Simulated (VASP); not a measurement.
# LiMg3 (P6_3/mmc) in VASP: a series of runs

The runs below take LiMg3 through single point, relaxation of cell and atoms, with PBEsol.

Everything below comes from runs of VASP 6.6.1. Logs are shortened: lines on timing, memory, paths and dates and some standing lists are left out, and cuts for length are marked.

## 1. The cell of the first run

The structure is hexagonal, space group P6_3/mmc (No. 194). The conventional cell has a = 6.191 Å, b = 6.191 Å, c = 5.247 Å, α = 90.00°, β = 90.00°, γ = 120.00°. Within 4.1 Å of Li (site symmetry -6m2) lie 12 Mg at 3.10 to 3.17 Å. Mg (site symmetry mm2) has 8 Mg at 3.08 to 3.18 Å and 4 Li at 3.10 to 3.17 Å within 4.0 Å.

## 2. Single point, PBEsol

File INCAR:

```
PREC     = Accurate       # precision mode
ENCUT    = 750            # plane-wave cutoff, eV
EDIFF    = 1E-6           # SCF threshold, eV
ISMEAR   = -1             # smearing method
SIGMA    = 0.1            # smearing width, eV
LREAL    = False          # projectors in reciprocal space
LASPH    = True           # aspherical terms in the spheres
NELM     = 120            # most SCF steps
ALGO     = Normal         # electronic algorithm
ISIF     = 2              # what is computed and relaxed
LWAVE    = False          # write WAVECAR
LCHARG   = False          # write CHGCAR
GGA      = PS             # functional
NBANDS   = 19             # bands
GGA_COMPAT= False
```

File KPOINTS:

```
Automatic mesh
0
Gamma
  3 3 4
```

File POSCAR:

```
LiMg3
1.0
    6.1914872502      0.0000002850      0.0000000000
   -3.0957438719      5.3619851034      0.0000000000
    0.0000000000      0.0000000000      5.2469860440
Li Mg
2 6
Direct
    0.6666666667      0.3333333333      0.7500000000
    0.3333333333      0.6666666667      0.2500000000
    0.1676949376      0.3353898752      0.7500000000
    0.6646101248      0.8323050624      0.7500000000
    0.1676949376      0.8323050624      0.7500000000
    0.8323050624      0.1676949376      0.2500000000
    0.8323050624      0.6646101248      0.2500000000
    0.3353898752      0.1676949376      0.2500000000
```

Potentials or basis: VASP PAW PBE potentials, release 64 (Li_sv, Mg).

Run with:

```
$ cat potpaw_PBE.64/Li_sv/POTCAR potpaw_PBE.64/Mg/POTCAR > POTCAR
$ mpirun -np 1 vasp_std > vasp.out
```

OUTCAR:

```text
PREC = Accurate
   ENCUT = 750
   EDIFF = 1E-6
   ISMEAR = -1
   LREAL = False
   LASPH = True
   NELM = 120
   ISIF = 2
   GGA = PS

 ion  position               nearest neighbor table
   1  0.667  0.333  0.750-   3 3.10   4 3.10   5 3.10   5 3.10   3 3.10   4 3.10
   2  0.333  0.667  0.250-   7 3.10   8 3.10   6 3.10   6 3.10   7 3.10   8 3.10
   3  0.168  0.335  0.750-   5 3.08   4 3.08   1 3.10   1 3.10   5 3.11   4 3.11   8 3.18   8 3.18
                             6 3.18   6 3.18
   4  0.665  0.832  0.750-   5 3.08   3 3.08   1 3.10   1 3.10   5 3.11   3 3.11   7 3.18   7 3.18
                             6 3.18   6 3.18
   5  0.168  0.832  0.750-   4 3.08   3 3.08   1 3.10   1 3.10   4 3.11   3 3.11   7 3.18   7 3.18
                             8 3.18   8 3.18
   6  0.832  0.168  0.250-   8 3.08   7 3.08   2 3.10   2 3.10   8 3.11   7 3.11   3 3.18   3 3.18
                             4 3.18   4 3.18
   7  0.832  0.665  0.250-   6 3.08   8 3.08   2 3.10   2 3.10   6 3.11   8 3.11   4 3.18   4 3.18
                             5 3.18   5 3.18
   8  0.335  0.168  0.250-   6 3.08   7 3.08   2 3.10   2 3.10   6 3.11   7 3.11   3 3.18   3 3.18
                             5 3.18   5 3.18

  LATTYP: Found a hexagonal cell.
 ALAT       =     6.1914872502
 C/A-ratio  =     0.8474516432

  Lattice vectors:

 A1 = (   6.1914872502,   0.0000002850,   0.0000000000)
 A2 = (  -3.0957438719,   5.3619851034,   0.0000000000)
 A3 = (   0.0000000000,   0.0000000000,   5.2469860440)

Analysis of symmetry for initial positions (statically):
=====================================================================
 Subroutine PRICEL returns:
 Original cell was already a primitive cell.

 Routine SETGRP: Setting up the symmetry group for a
 hexagonal supercell.

 Subroutine GETGRP returns: Found 24 space group operations
 (whereof 12 operations were pure point group operations)
 out of a pool of 24 trial point group operations.

The static configuration has the point symmetry D_3d.
 The point group associated with its full space group is D_6h.

Analysis of symmetry for dynamics (positions and initial velocities):
=====================================================================
 Subroutine PRICEL returns:
 Original cell was already a primitive cell.

 Routine SETGRP: Setting up the symmetry group for a
 hexagonal supercell.

 Subroutine GETGRP returns: Found 24 space group operations
 (whereof 12 operations were pure point group operations)
 out of a pool of 24 trial point group operations.

The dynamic configuration has the point symmetry D_3d.
 The point group associated with its full space group is D_6h.

 Subroutine INISYM returns: Found 24 space group operations
 (whereof 12 operations are pure point group operations),
 and found     1 'primitive' translations

----------------------------------------------------------------------------------------

                                     Primitive cell

  volume of cell :     174.1929

  direct lattice vectors                    reciprocal lattice vectors
     6.191487250  0.000000285  0.000000000     0.161512078  0.093249052  0.000000000
    -3.095743872  5.361985103  0.000000000    -0.000000009  0.186498089  0.000000000
     0.000000000  0.000000000  5.246986044     0.000000000  0.000000000  0.190585603

  length of vectors
     6.191487250  6.191487250  5.246986044     0.186498089  0.186498089  0.190585603

  position of ions in fractional coordinates (direct lattice)
     0.666666667  0.333333333  0.750000000
     0.333333333  0.666666667  0.250000000
     0.167694938  0.335389875  0.750000000
     0.664610125  0.832305062  0.750000000
     0.167694938  0.832305062  0.750000000
     0.832305062  0.167694938  0.250000000
     0.832305062  0.664610125  0.250000000
     0.335389875  0.167694938  0.250000000

  ion indices of the primitive-cell ions
   primitive index   ion index
                 1           1
                 2           2
                 3           3
                 4           4
                 5           5
                 6           6
                 7           7
                 8           8

----------------------------------------------------------------------------------------

 KPOINTS: Automatic mesh

Automatic generation of k-mesh.
 Grid dimensions read from file:
 generate k-points for:    3    3    4

 Generating k-lattice:

  Cartesian coordinates                     Fractional coordinates (reciprocal lattice)
     0.053837359  0.031083017  0.000000000     0.333333333 -0.000000000  0.000000000
    -0.000000003  0.062166030  0.000000000     0.000000000  0.333333333  0.000000000
     0.000000000  0.000000000  0.047646401     0.000000000  0.000000000  0.250000000

  Length of vectors
     0.062166030  0.062166030  0.047646401

  Shift w.r.t. Gamma in fractional coordinates (k-lattice)
     0.000000000  0.000000000  0.000000000

 Subroutine IBZKPT returns following result:
 ===========================================

 Found      9 irreducible k-points:

 Following reciprocal coordinates:
            Coordinates               Weight
  0.000000  0.000000  0.000000      1.000000
  0.333333  0.000000  0.000000      6.000000
  0.333333  0.333333  0.000000      2.000000
  0.000000  0.000000  0.250000      2.000000
  0.333333  0.000000  0.250000     12.000000
  0.333333  0.333333  0.250000      4.000000
  0.000000  0.000000  0.500000      1.000000
  0.333333  0.000000  0.500000      6.000000
  0.333333  0.333333  0.500000      2.000000
   k-points           NKPTS =      9   k-points in BZ     NKDIM =      9   number of bands    NBANDS=     19
   number of dos      NEDOS =    301   number of ions     NIONS =      8
   total plane-waves  NPLWV = 150528
   dimension x,y,z NGX =    56 NGY =   56 NGZ =   48
   dimension x,y,z NGXF=   112 NGYF=  112 NGZF=   96
   ions per type =               2   6
   NGX,Y,Z   is equivalent  to a cutoff of  15.04, 15.04, 15.21 a.u.
   NGXF,Y,Z  is equivalent  to a cutoff of  30.07, 30.07, 30.42 a.u.
 SYSTEM =  unknown system
   PREC   = accura    normal or accurate (medium, high low for compatibility)
   ISTART =      0    job   : 0-new  1-cont  2-samecut
   ICHARG =      2    charge: 1-file 2-atom 10-const
   ISPIN  =      1    spin polarized calculation?
   LNONCOLLINEAR =      F non collinear calculations
   LSORBIT =      F    spin-orbit coupling
   LASPH  =      T    aspherical Exc in radial PAW
   ENCUT  =  750.0 eV  55.12 Ry    7.42 a.u.  13.83 13.83 11.72*2*pi/ulx,y,z
   NELM   =    120;   NELMIN=  2; NELMDL= -5     # of ELM steps
   EDIFF  = 0.1E-05   stopping-criterion for ELM
   LREAL  =      F    real-space projection
   EDIFFG = 0.1E-04   stopping-criterion for IOM
   NSW    =      0    number of steps for IOM
   IBRION =     -1    ionic relax: 0-MD 1-quasi-New 2-CG
   NFREE  =      0    steps in history (QN), initial steepest desc. (CG)
   ISIF   =      2    stress and relaxation
   ISYM   =      2    0-nonsym 1-usesym 2-fastsym
   POTIM  = 0.5000    time-step for ionic-motion
   TEBEG  =    0.0;   TEEND  =   0.0 temperature during run
   PSTRESS=    0.0 pullay stress
   NELECT =      18.0000    total number of electrons
   NUPDOWN=      -1.0000    fix difference up-down
   EMIN   =  10.00;   EMAX   =-10.00  energy-range for DOS
   EFERMI =   0.00;   METHOD = LEGACY
   ISMEAR =    -1;   SIGMA  =   0.10  broadening in eV -4-tet -1-fermi 0-gaus
   EFERMI_NEDOS =   21; number of points for ismear=-14 and -15
   IALGO  =     38    algorithm
   IMIX   =      4    mixing-type and parameters
     AMIX     =   0.40;   BMIX     =  1.00
     AMIX_MAG =   1.60;   BMIX_MAG =  1.00
  volume/ion in A,a.u.               =      21.77       146.94
  Fermi-wavevector in a.u.,A,eV,Ry     =   0.768226  1.451736  8.029760  0.590171
  Thomas-Fermi vector in A             =   1.868953
   LORBIT       =      0    0 simple, 1 ext, 2 COOP (PROOUT), +10 PAW based schemes
   GGA     = PS    functional components
   LHFCALC =     F    Hartree Fock is set to
   AEXX    =    0.0000 exact exchange contribution
   IVDW    =     0    specifies the selected vdW correction
   LEPSILON=     F    determine dielectric tensor
   LRPA    =     F    only Hartree local field effects (RPA)
 non-spin polarized calculation
  energy-cutoff  :      750.00
  volume of cell :      174.19
 maximum number of plane-waves:      8172
 NGX is ok and might be reduce to    56
   NGX = 27   NGY = 27   NGZ = 23

 number of electron      18.0000003 magnetization

 Free energy of the ion-electron system (eV)
  ---------------------------------------------------
  ext. energy  EPLUGINS =         0.00000000
  ---------------------------------------------------
  free energy    TOTEN  =       -14.43286285 eV

  energy without entropy =      -14.25837879  energy(sigma->0) =      -14.34562082

 E-fermi :   2.3260     XC(G=0):  -8.2797

 val. band max:        2.3238857232   @ k =   0.3333   0.3333   0.0000
 cond. band min:       2.3280001007   @ k =   0.3333   0.0000   0.2500
 fundamental gap:      0.0041143775
 Fermi energy:         2.3259840287

 k-point     1 :       0.0000    0.0000    0.0000
  band No.  band energies     occupation
      1     -43.5029      2.00000
      2     -43.5028      2.00000
      3      -4.1704      2.00000
      4       0.6070      2.00000
      5       0.6153      2.00000
      6       0.6153      2.00000
[... 11 lines left out ...]
     18       5.9819      0.00000
     19       5.9819      0.00000

 k-point     2 :       0.3333    0.0000    0.0000
  band No.  band energies     occupation
      1     -43.5029      2.00000
      2     -43.5028      2.00000
      3      -3.6426      2.00000
      4      -1.9344      2.00000
      5      -0.4807      2.00000
      6      -0.1331      2.00000
[... 146 lines left out ...]
 k-point     9 :       0.3333    0.3333    0.5000
  band No.  band energies     occupation
      1     -43.5028      2.00000
      2     -43.5028      2.00000
      3      -1.5853      2.00000
      4      -1.5853      2.00000
      5      -1.4237      2.00000
      6      -1.4237      2.00000
[... 11 lines left out ...]
     18       7.9000      0.00000
     19       8.1067      0.00000

------------------------ aborting loop because EDIFF is reached ----------------------------------------

  FORCE on cell =-STRESS in cart. coord.  units (eV):
  Direction    XX          YY          ZZ          XY          YZ          ZX
  --------------------------------------------------------------------------------------
  -------------------------------------------------------------------------------------
  Total       -0.0692329     -0.0692329     -0.0768152     -0.0000000     -0.0000000      0.0000000
  in kB       -0.6367848     -0.6367848     -0.7065250     -0.0000000     -0.0000000      0.0000000
  external PRESSURE =      -0.6600315 kB  Pullay stress =       0.0000000 kB

 VOLUME and BASIS-vectors are now :
 -----------------------------------------------------------------------------
  energy-cutoff  :      750.00
  volume of cell :      174.19
      direct lattice vectors                 reciprocal lattice vectors
     6.191487250  0.000000285  0.000000000     0.161512078  0.093249052  0.000000000
    -3.095743872  5.361985103  0.000000000    -0.000000009  0.186498089  0.000000000
     0.000000000  0.000000000  5.246986044     0.000000000  0.000000000  0.190585603

 POSITION                                       TOTAL-FORCE (eV/Angst)
 -----------------------------------------------------------------------------------
      3.09574      1.78733      3.93524        -0.000000     -0.000000      0.000000
     -0.00000      3.57466      1.31175        -0.000000     -0.000000      0.000000
     -0.00000      1.79836      3.93524         0.000000     -0.001665     -0.000000
      1.53832      4.46281      3.93524         0.001442      0.000832     -0.000000
     -1.53832      4.46281      3.93524        -0.001442      0.000832      0.000000
      4.63407      0.89918      1.31175         0.001442     -0.000832      0.000000
      3.09574      3.56363      1.31175        -0.000000      0.001665     -0.000000
      1.55742      0.89918      1.31175        -0.001442     -0.000832      0.000000
 -----------------------------------------------------------------------------------
    total drift:                               -0.000000      0.000000     -0.000000

  FREE ENERGIE OF THE ION-ELECTRON SYSTEM (eV)
  ---------------------------------------------------
  free  energy   TOTEN  =       -14.4328628530 eV

  energy  without entropy=      -14.2583787900  energy(sigma->0) =      -14.34562082
```

It took 56 s on 1 thread of AMD EPYC (Zen 3), shared host; peak memory 0.34 GiB.

What came out:

| Item | Value |
| --- | --- |
| Free energy | -14.4329 eV |
| Pressure | -0.1 GPa |
| Band gap on the k mesh | zero (bands 9 and 10 overlap by 2.17 eV) |

Levels at points of the mesh, in eV from the Fermi level:
| k point | band 7 | band 8 | band 9 | band 10 | band 11 | band 12 |
| --- | --- | --- | --- | --- | --- | --- |
| (0.00, 0.00, 0.00) | -1.66 | -1.66 | -1.65 | -1.51 | -0.16 | 2.98 |
| (0.00, 0.00, 0.50) | -0.69 | -0.69 | -0.69 | -0.69 | 0.03 | 0.03 |

Caveat: the k points lie up to 0.39 Å⁻¹ apart, too coarse for converged energies and pressures of a metal; the PAW data sets were made with another functional, which shifts forces and pressure a little.

## 3. Relaxation of cell and atoms, PBEsol

This run uses another cell than the first one, of 21.56 Å³/atom.

File INCAR:

```
SYSTEM = LiMg3
PREC = Accurate ; ENCUT = 750
EDIFF = 1E-7 ; ISMEAR = -1
SIGMA = 0.1 ; LREAL = .False.
LASPH = .True. ; NELM = 120
ALGO = Normal ; ISIF = 3
LWAVE = .False. ; LCHARG = .False.
GGA = PS ; IBRION = 2
NSW = 80 ; EDIFFG = -0.03
GGA_COMPAT = .False. ; NELMIN = 4
```

File KPOINTS:

```
Automatic mesh
0
Gamma
  3 3 4
  0 0 0
```

File POSCAR:

```
LiMg3
1.0
    6.2710410000      0.0000000000      0.0000000000
   -3.1355210000      5.4308810000      0.0000000000
    0.0000000000      0.0000000000      5.0649470000
Li Mg
2 6
Direct
    0.6666666667      0.3333333333      0.7500000000
    0.3333333333      0.6666666667      0.2500000000
    0.1673690000      0.3347370000      0.7500000000
    0.6652630000      0.8326310000      0.7500000000
    0.1673690000      0.8326310000      0.7500000000
    0.8326310000      0.1673690000      0.2500000000
    0.8326310000      0.6652630000      0.2500000000
    0.3347370000      0.1673690000      0.2500000000
```

Potentials or basis: VASP PAW PBE potentials, release 64 (Li_sv, Mg).

Run with:

```
$ cat potpaw_PBE.64/Li_sv/POTCAR potpaw_PBE.64/Mg/POTCAR > POTCAR
$ mpirun -np 1 vasp_std > vasp.out
```

Wall time 3.2 min (1 thread of Intel Xeon (Emerald Rapids), shared host); peak memory 0.43 GiB.

The run converged. Its results:

```yaml
Free_energy: -14.4322 eV
Relaxed_volume: 21.70 Å³/atom
Relaxed_cell: a = 6.185 Å, b = 6.185 Å, c = 5.241 Å, α = 90.00°, β = 90.00°, γ = 120.00°
Space_group_after_relaxing_to_0.1_Å: P6_3/mmc (No. 194)
Energy_gained_by_relaxing: 4.4 meV/atom
Ionic_steps: 7
Pressure_after_relaxing: 0.0 GPa
Largest_force_after_relaxing: 0.019 eV/Å
Band_gap_on_the_k_mesh: zero (bands 9 and 10 overlap by 2.18 eV)
```

Forces on the atoms (eV/Å):
```
Li   0.000  0.000  0.000
Li   0.000  0.000  0.000
Mg   0.000 -0.019  0.000
Mg   0.017  0.010  0.000
Mg  -0.017  0.010  0.000
Mg   0.017 -0.010  0.000
Mg   0.000  0.019  0.000
Mg  -0.017 -0.010  0.000
```

The path:
| step | energy change (eV) | largest force (eV/Å) | pressure (GPa) | volume (Å³) |
| --- | --- | --- | --- | --- |
| 1 | 0.0000 | 0.0903 | 0.19 | 172.50 |
| 2 | -0.0130 | 0.0499 | 0.09 | 173.13 |
| 3 | -0.0312 | 0.0674 | -0.22 | 174.95 |
| 4 | -0.0312 | 0.0619 | -0.21 | 174.87 |
| 5 | -0.0342 | 0.0511 | -0.04 | 173.93 |
| 6 | -0.0347 | 0.0438 | 0.07 | 173.37 |
| 7 | -0.0355 | 0.0193 | 0.03 | 173.60 |

Final structure:
```
Li Mg
1.0
     6.18455    0.00000    0.00000
    -3.09227    5.35597    0.00000
     0.00000    0.00000    5.24097
Li Mg
2 6
Direct
  0.66667 0.33333 0.75000
  0.33333 0.66667 0.25000
  0.16800 0.33600 0.75000
  0.66400 0.83200 0.75000
  0.16800 0.83200 0.75000
  0.83200 0.16800 0.25000
  0.83200 0.66400 0.25000
  0.33600 0.16800 0.25000
```

Levels at points of the mesh, in eV from the Fermi level:
| k point | band 6 | band 7 | band 8 | band 9 | band 10 | band 11 | band 12 | band 13 |
| --- | --- | --- | --- | --- | --- | --- | --- | --- |
| (0.00, 0.00, 0.00) | -1.71 | -1.67 | -1.67 | -1.65 | -1.52 | -0.15 | 2.99 | 2.99 |
| (0.00, 0.00, 0.50) | -0.92 | -0.69 | -0.69 | -0.69 | -0.69 | 0.03 | 0.03 | 0.03 |

Caveat: the k points lie up to 0.39 Å⁻¹ apart in the final cell, too coarse for converged energies and pressures of a metal; the highest band is partly filled, so the run has too few bands; the PAW data sets were made with another functional, which shifts forces and pressure a little.
